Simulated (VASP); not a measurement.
# GePbO3 (Pm-3m) in VASP: notebook, part 2 of 2

VASP 6.6.1.

## 4. Single point, PBEsol+D3(BJ)

This run uses another cell than the first one, of 11.13 Å³/atom.

The input, INCAR:

```
PREC     = Accurate       # precision mode
ENCUT    = 520            # plane-wave cutoff, eV
EDIFF    = 1E-6           # SCF threshold, eV
ISMEAR   = -1             # smearing method
SIGMA    = 0.1            # smearing width, eV
LREAL    = False          # projectors in reciprocal space
LASPH    = True           # aspherical terms in the spheres
NELM     = 60             # most SCF steps
ALGO     = Normal         # electronic algorithm
ISIF     = 2              # what is computed and relaxed
LWAVE    = False          # write WAVECAR
LCHARG   = True           # write CHGCAR
GGA      = PS             # functional
IVDW     = 12             # dispersion correction
LELF     = True           # ELF
LVHAR    = True         
NBANDS   = 31             # bands
```

The input, KPOINTS:

```
Automatic mesh
0
Gamma
  6 6 6
```

The input, POSCAR:

```
GePbO3
1.0
    3.8183788412      0.0000000000      0.0000000000
    0.0000000000      3.8183788412      0.0000000000
    0.0000000000      0.0000000000      3.8183788412
Ge Pb O
1 1 3
Direct
    0.5000000000      0.5000000000      0.5000000000
    0.0000000000      0.0000000000      0.0000000000
    0.0000000000      0.5000000000      0.5000000000
    0.5000000000      0.5000000000      0.0000000000
    0.5000000000      0.0000000000      0.5000000000
```

Potentials or basis: VASP PAW PBE potentials, release 64 (Ge_d, Pb_d, O).

Command:

```console
$ cat potpaw_PBE.64/Ge_d/POTCAR potpaw_PBE.64/Pb_d/POTCAR potpaw_PBE.64/O/POTCAR > POTCAR
$ mpirun -np 1 vasp_std > vasp.out
```

OUTCAR:

```text
PREC = Accurate
   ENCUT = 520
   EDIFF = 1E-6
   ISMEAR = -1
   LREAL = False
   LASPH = True
   NELM = 60
   ISIF = 2
   GGA = PS
   IVDW = 12
 IVDW          = 12

 ion  position               nearest neighbor table
   1  0.500  0.500  0.500-   3 1.91   4 1.91   5 1.91   4 1.91   5 1.91   3 1.91   2 3.31   2 3.31
                             2 3.31   2 3.31   2 3.31   2 3.31   2 3.31   2 3.31
   2  0.000  0.000  0.000-   3 2.70   4 2.70   5 2.70   3 2.70   5 2.70   3 2.70   4 2.70   3 2.70
                             4 2.70   5 2.70   5 2.70   4 2.70   1 3.31   1 3.31   1 3.31   1 3.31
   3  0.000  0.500  0.500-   1 1.91   1 1.91   2 2.70   2 2.70   2 2.70   2 2.70
   4  0.500  0.500  0.000-   1 1.91   1 1.91   2 2.70   2 2.70   2 2.70   2 2.70
   5  0.500  0.000  0.500-   1 1.91   1 1.91   2 2.70   2 2.70   2 2.70   2 2.70

  LATTYP: Found a simple cubic cell.
 ALAT       =     3.8183788412

  Lattice vectors:

 A1 = (   3.8183788412,   0.0000000000,   0.0000000000)
 A2 = (   0.0000000000,   3.8183788412,   0.0000000000)
 A3 = (   0.0000000000,   0.0000000000,   3.8183788412)

Analysis of symmetry for initial positions (statically):
=====================================================================
 Subroutine PRICEL returns:
[... 175 lines left out ...]
 fundamental gap:      1.0033003068
 Fermi energy:         7.3584240959

 k-point     1 :       0.0000    0.0000    0.0000
  band No.  band energies     occupation
      1     -17.4421      2.00000
      2     -17.4421      2.00000
      3     -17.1481      2.00000
      4     -17.1481      2.00000
      5     -17.1481      2.00000
      6     -12.8745      2.00000
[... 669 lines left out ...]
     30      16.4601      0.00000
     31      23.9272      0.00000

------------------------ aborting loop because EDIFF is reached ----------------------------------------

 Edisp (eV)   -1.17539

 E8    (eV) :    -0.7559

  FORCE on cell =-STRESS in cart. coord.  units (eV):
  Direction    XX          YY          ZZ          XY          YZ          ZX
  --------------------------------------------------------------------------------------
  -------------------------------------------------------------------------------------
  Total       0.00604     0.00604     0.00604    -0.00000    -0.00000     0.00000
  in kB       0.17391     0.17391     0.17391    -0.00000    -0.00000     0.00000
  external pressure =        0.17 kB  Pullay stress =        0.00 kB

 VOLUME and BASIS-vectors are now :
 -----------------------------------------------------------------------------
  energy-cutoff  :      520.00
  volume of cell :       55.67
      direct lattice vectors                 reciprocal lattice vectors
     3.818378841  0.000000000  0.000000000     0.261891248  0.000000000  0.000000000
     0.000000000  3.818378841  0.000000000     0.000000000  0.261891248  0.000000000
     0.000000000  0.000000000  3.818378841     0.000000000  0.000000000  0.261891248

 POSITION                                       TOTAL-FORCE (eV/Angst)
 -----------------------------------------------------------------------------------
      1.90919      1.90919      1.90919         0.000000      0.000000      0.000000
      0.00000      0.00000      0.00000         0.000000      0.000000      0.000000
      0.00000      1.90919      1.90919         0.000000      0.000000      0.000000
      1.90919      1.90919      0.00000         0.000000      0.000000      0.000000
      1.90919      0.00000      1.90919         0.000000      0.000000      0.000000
 -----------------------------------------------------------------------------------
    total drift:                                0.000000      0.000000      0.000000

  FREE ENERGIE OF THE ION-ELECTRON SYSTEM (eV)
  ---------------------------------------------------
  free  energy   TOTEN  =       -32.7590717475 eV

  energy  without entropy=      -32.7550303565  energy(sigma->0) =      -32.75705105
```

stdout:

```text
POSCAR found type information on POSCAR GePbO
 POSCAR found :  3 types and       5 ions
 scaLAPACK will be used
 -----------------------------------------------------------------------------
|                                                                             |
|                                                                             |
|     You enforced a specific xc type in the INCAR file but a different       |
|     I HOPE YOU KNOW WHAT YOU ARE DOING!                                     |
|                                                                             |
 -----------------------------------------------------------------------------

 LDA part: xc-table for (Slater+PW92), standard interpolation
 POSCAR, INCAR and KPOINTS ok, starting setup
 FFT: planning ... GRIDC
 FFT: planning ... GRID_SOFT
 FFT: planning ... GRID
 WAVECAR not read
 entering main loop
```

Run time: 25 s. Hardware: 1 thread of Intel Xeon Platinum 8259CL at 2.50GHz (Skylake/Cascade Lake), shared host; peak memory 0.19 GiB.

What came out:

```
Free energy                : -32.7591 eV
Pressure                   : 0.0 GPa
Band gap on the k mesh     : zero (bands 23 and 24 overlap by 0.23 eV)
Dispersion energy per atom : -0.235 eV
```

Caveat: the PAW data sets were made with another functional, which shifts forces and pressure a little; spin-orbit coupling is left out, which moves the levels of the heavy elements.

## 5. Overview

| level | potentials or basis | cell | gap on the mesh (eV) | pressure (GPa) |
| --- | --- | --- | --- | --- |
| PBEsol | VASP PAW PBE potentials, release 64 (Ge_d, Pb_d, O) | a = 3.842 Å, 5 atoms | none | 0.0 |
| LDA | VASP PAW LDA potentials, release 64 (Ge_d, Pb_d, O) | a = 3.804 Å, 5 atoms | none | 0.9 |
| PBEsol+D3(BJ) | VASP PAW PBE potentials, release 64 (Ge_d, Pb_d, O) | a = 3.818 Å, 5 atoms | none | 0.0 |

Alike in all rows: task single point; no spin polarisation; k mesh 6 × 6 × 6; cutoff (eV) 520; smearing fermi-dirac 0.1 eV.

Caveats: spin-orbit coupling is left out, which moves the levels of the heavy elements; the PAW data sets were made with another functional, which shifts forces and pressure a little (at least some runs).

Total energies depend on the potentials used, so only differences within one code and one set of settings carry meaning.

The gap in the log of VASP goes by the Fermi energy; the results here count the filled bands.